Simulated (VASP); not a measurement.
# NaHg2 in VASP: reference runs

How does NaHg2 come out in PBE? The cell is run as given.

Program: VASP 6.6.1. These are calculated values, not measurements. Logs are shortened: lines on timing, memory, paths and dates and some standing lists are left out, and cuts for length are marked.

## (1) The cell of the first run

The cell holds a slab with vacuum, 9 atoms: a = 3.230 Å, b = 5.029 Å, c = 26.614 Å, α = 90.00°, β = 90.00°, γ = 90.00°.

## (2) Single point, PBE (the (1 0 0) slab of NaHg2, cut from the database cell, not relaxed)

Contents of INCAR:

```
PREC     = Accurate       # precision mode
ENCUT    = 520            # plane-wave cutoff, eV
EDIFF    = 1E-7           # SCF threshold, eV
ISMEAR   = -1             # smearing method
SIGMA    = 0.05           # smearing width, eV
LREAL    = F              # projectors in reciprocal space
LASPH    = T              # aspherical terms in the spheres
NELM     = 80             # most SCF steps
ALGO     = Normal         # electronic algorithm
ISIF     = 2              # what is computed and relaxed
LWAVE    = F              # write WAVECAR
LCHARG   = F              # write CHGCAR
LDIPOL   = T            
IDIPOL   = 3            
DIPOL    = 0.5 0.5 0.500
GGA      = PE             # functional
NBANDS   = 56             # bands
```

Contents of KPOINTS:

```
Automatic mesh
0
Gamma
  8 5 1
```

Contents of POSCAR:

```
NaHg2
1.0
    3.2304000000      0.0000000000      0.0000000000
    0.0000000000      5.0289992398      0.0000000000
    0.0000000000      0.0000000000     26.6139762591
Hg Na
6 3
Direct
    0.5000000000      0.0000000000      0.2818068194
    0.5000000000      0.0000000001      0.3909034097
    0.5000000000      0.5000000000      0.4454517048
    0.5000000000      0.5000000001      0.5545482952
    0.5000000000      0.0000000000      0.6090965903
    0.5000000000      0.0000000001      0.7181931806
    0.0000000000      0.5000000000      0.3363551145
    0.0000000000      0.0000000000      0.5000000000
    0.0000000000      0.5000000000      0.6636448855
```

Potentials or basis: VASP PAW PBE potentials, release 64 (Hg, Na_pv).

Command:

```sh
> cat potpaw_PBE.64/Hg/POTCAR potpaw_PBE.64/Na_pv/POTCAR > POTCAR
> mpirun -np 1 vasp_std > vasp.out
```

OUTCAR:

```text
PREC = Accurate
   ENCUT = 520
   EDIFF = 1E-7
   ISMEAR = -1
   LREAL = F
   LASPH = T
   NELM = 80
   ISIF = 2
   GGA = PE

 ion  position               nearest neighbor table
   1  0.500  0.000  0.282-   2 2.90   7 3.32   7 3.32   7 3.32   7 3.32
   2  0.500  0.000  0.391-   3 2.90   1 2.90   3 2.90   8 3.32   8 3.32   7 3.32   7 3.32   7 3.32
                             7 3.32
   3  0.500  0.500  0.445-   2 2.90   2 2.90   4 2.90   7 3.32   7 3.32   8 3.32   8 3.32   8 3.32
                             8 3.32
   4  0.500  0.500  0.555-   5 2.90   5 2.90   3 2.90   9 3.32   9 3.32   8 3.32   8 3.32   8 3.32
                             8 3.32
   5  0.500  0.000  0.609-   4 2.90   6 2.90   4 2.90   8 3.32   8 3.32   9 3.32   9 3.32   9 3.32
                             9 3.32
   6  0.500  0.000  0.718-   5 2.90   9 3.32   9 3.32   9 3.32   9 3.32
   7  0.000  0.500  0.336-   1 3.32   1 3.32   1 3.32   1 3.32   3 3.32   3 3.32   2 3.32   2 3.32
                             2 3.32   2 3.32
   8  0.000  0.000  0.500-   2 3.32   5 3.32   2 3.32   5 3.32   4 3.32   4 3.32   3 3.32   3 3.32
                             3 3.32   3 3.32   4 3.32   4 3.32
   9  0.000  0.500  0.664-   6 3.32   6 3.32   4 3.32   4 3.32   6 3.32   6 3.32   5 3.32   5 3.32
                             5 3.32   5 3.32

  LATTYP: Found a simple orthorhombic cell.
 ALAT       =     3.2304000000
 B/A-ratio  =     1.5567729197
 C/A-ratio  =     8.2386008727

  Lattice vectors:

 A1 = (   3.2304000000,   0.0000000000,   0.0000000000)
 A2 = (   0.0000000000,   5.0289992398,   0.0000000000)
 A3 = (   0.0000000000,   0.0000000000,  26.6139762591)

Analysis of symmetry for initial positions (statically):
=====================================================================
 Subroutine PRICEL returns:
 Original cell was already a primitive cell.

 Routine SETGRP: Setting up the symmetry group for a
 simple orthorhombic supercell.

 Subroutine GETGRP returns: Found  8 space group operations
 (whereof  8 operations were pure point group operations)
 out of a pool of  8 trial point group operations.

The static configuration has the point symmetry D_2h.

Analysis of symmetry for dynamics (positions and initial velocities):
=====================================================================
 Subroutine PRICEL returns:
 Original cell was already a primitive cell.

 Routine SETGRP: Setting up the symmetry group for a
 simple orthorhombic supercell.
[... 121 lines left out ...]
   NUPDOWN=      -1.0000    fix difference up-down
   EMIN   =  10.00;   EMAX   =-10.00  energy-range for DOS
   EFERMI =   0.00;   METHOD = LEGACY
   ISMEAR =    -1;   SIGMA  =   0.05  broadening in eV -4-tet -1-fermi 0-gaus
   EFERMI_NEDOS =   21; number of points for ismear=-14 and -15
   IALGO  =     38    algorithm
   IMIX   =      4    mixing-type and parameters
     AMIX     =   0.40;   BMIX     =  1.00
     AMIX_MAG =   1.60;   BMIX_MAG =  1.00
  volume/ion in A,a.u.               =      48.04       324.19
  Fermi-wavevector in a.u.,A,eV,Ry     =   0.980889  1.853612 13.090758  0.962144
  Thomas-Fermi vector in A             =   2.111854
   LORBIT       =      0    0 simple, 1 ext, 2 COOP (PROOUT), +10 PAW based schemes
   GGA     = PE    functional components
   LHFCALC =     F    Hartree Fock is set to
   AEXX    =    0.0000 exact exchange contribution
   IVDW    =     0    specifies the selected vdW correction
   LEPSILON=     F    determine dielectric tensor
   LRPA    =     F    only Hartree local field effects (RPA)
 non-spin polarized calculation
  energy-cutoff  :      520.00
  volume of cell :      432.36
 maximum number of plane-waves:     11704
   NGX = 13   NGY = 19   NGZ = 99

 dipolmoment           0.000000      0.000000     -0.000000 electrons x Angstroem

 number of electron      92.9999984 magnetization

 dipolmoment           0.000000      0.000000      0.000000 electrons x Angstroem

 Free energy of the ion-electron system (eV)
  ---------------------------------------------------
  ext. energy  EPLUGINS =         0.00000000
  ---------------------------------------------------
  free energy    TOTEN  =        -6.14875324 eV

  energy without entropy =       -6.11549034  energy(sigma->0) =       -6.13212179

 E-fermi :  -0.6084     XC(G=0):  -5.4437

 val. band max:       -0.6255402855   @ k =   0.5000   0.2000   0.0000
 cond. band min:      -0.5914625009   @ k =   0.3750   0.4000   0.0000
 fundamental gap:      0.0340777847
 Fermi energy:        -0.6083555848

 k-point     1 :       0.0000    0.0000    0.0000
  band No.  band energies     occupation
      1     -25.5152      2.00000
      2     -25.5152      2.00000
      3     -25.5064      2.00000
      4     -25.5064      2.00000
      5     -25.5062      2.00000
      6     -25.5062      2.00000
[... 874 lines left out ...]
     55       1.9937      0.00000
     56       2.1539      0.00000

------------------------ aborting loop because EDIFF is reached ----------------------------------------

 vacuum level on the upper side and lower side of the slab       (xc-potential included)        -0.009        -0.009

  FORCE on cell =-STRESS in cart. coord.  units (eV):
  Direction    XX          YY          ZZ          XY          YZ          ZX
  --------------------------------------------------------------------------------------
  -------------------------------------------------------------------------------------
  Total        3.1643032      2.6103040      4.6554164      0.0000000      0.0000000      0.0000000
  in kB       11.7257608      9.6728407     17.2512860      0.0000000      0.0000000      0.0000000
  external PRESSURE =      12.8832958 kB  Pullay stress =       0.0000000 kB

 VOLUME and BASIS-vectors are now :
 -----------------------------------------------------------------------------
  energy-cutoff  :      520.00
  volume of cell :      432.36
      direct lattice vectors                 reciprocal lattice vectors
     3.230400000  0.000000000  0.000000000     0.309559188  0.000000000  0.000000000
     0.000000000  5.028999240  0.000000000     0.000000000  0.198846719  0.000000000
     0.000000000  0.000000000 26.613976259     0.000000000  0.000000000  0.037574243

 POSITION                                       TOTAL-FORCE (eV/Angst)
 -----------------------------------------------------------------------------------
      1.61520      0.00000      7.50000         0.000000     -0.000000     -0.499745
      1.61520      0.00000     10.40349         0.000000     -0.000000      0.170163
      1.61520      2.51450     11.85524         0.000000     -0.000000      0.042494
      1.61520      2.51450     14.75874         0.000000      0.000000     -0.042494
      1.61520      0.00000     16.21048         0.000000     -0.000000     -0.170163
      1.61520      0.00000     19.11398         0.000000      0.000000      0.499745
      0.00000      2.51450      8.95175         0.000000     -0.000000     -0.007585
      0.00000      0.00000     13.30699         0.000000     -0.000000      0.000000
      0.00000      2.51450     17.66223         0.000000     -0.000000      0.007585
 -----------------------------------------------------------------------------------
    total drift:                                0.000000     -0.000001      0.000000

  FREE ENERGIE OF THE ION-ELECTRON SYSTEM (eV)
  ---------------------------------------------------
  free  energy   TOTEN  =        -6.1487532356 eV

  energy  without entropy=       -6.1154903365  energy(sigma->0) =       -6.13212179

 vacuum level on the upper side and lower side of the slab         3.226         3.226
```

Run time: 7.6 min. Hardware: 1 thread of Intel Xeon Platinum 8259CL at 2.50GHz (Skylake/Cascade Lake), shared host; peak memory 0.62 GiB.

What came out:

- Free energy: -6.1488 eV
- Largest force: 0.500 eV/Å
- Band gap on the k mesh: none (metal or under the smearing width)

Forces in eV/Å, atoms in the order of the input:
```
Hg   0.000  0.000 -0.500
Hg   0.000  0.000  0.170
Hg   0.000  0.000  0.042
Hg   0.000  0.000 -0.042
Hg   0.000  0.000 -0.170
Hg   0.000  0.000  0.500
Na   0.000  0.000 -0.008
Na   0.000  0.000  0.000
Na   0.000  0.000  0.008
```

Levels at points of the mesh, in eV from the Fermi level:
| k point | band 44 | band 45 | band 46 | band 47 | band 48 | band 49 |
| --- | --- | --- | --- | --- | --- | --- |
| (0.00, 0.00, 0.00) | -3.29 | -1.59 | -0.51 | 0.23 | 0.68 | 1.13 |
| (0.50, 0.00, 0.00) | -2.06 | -1.43 | -0.47 | -0.10 | 0.35 | 1.25 |
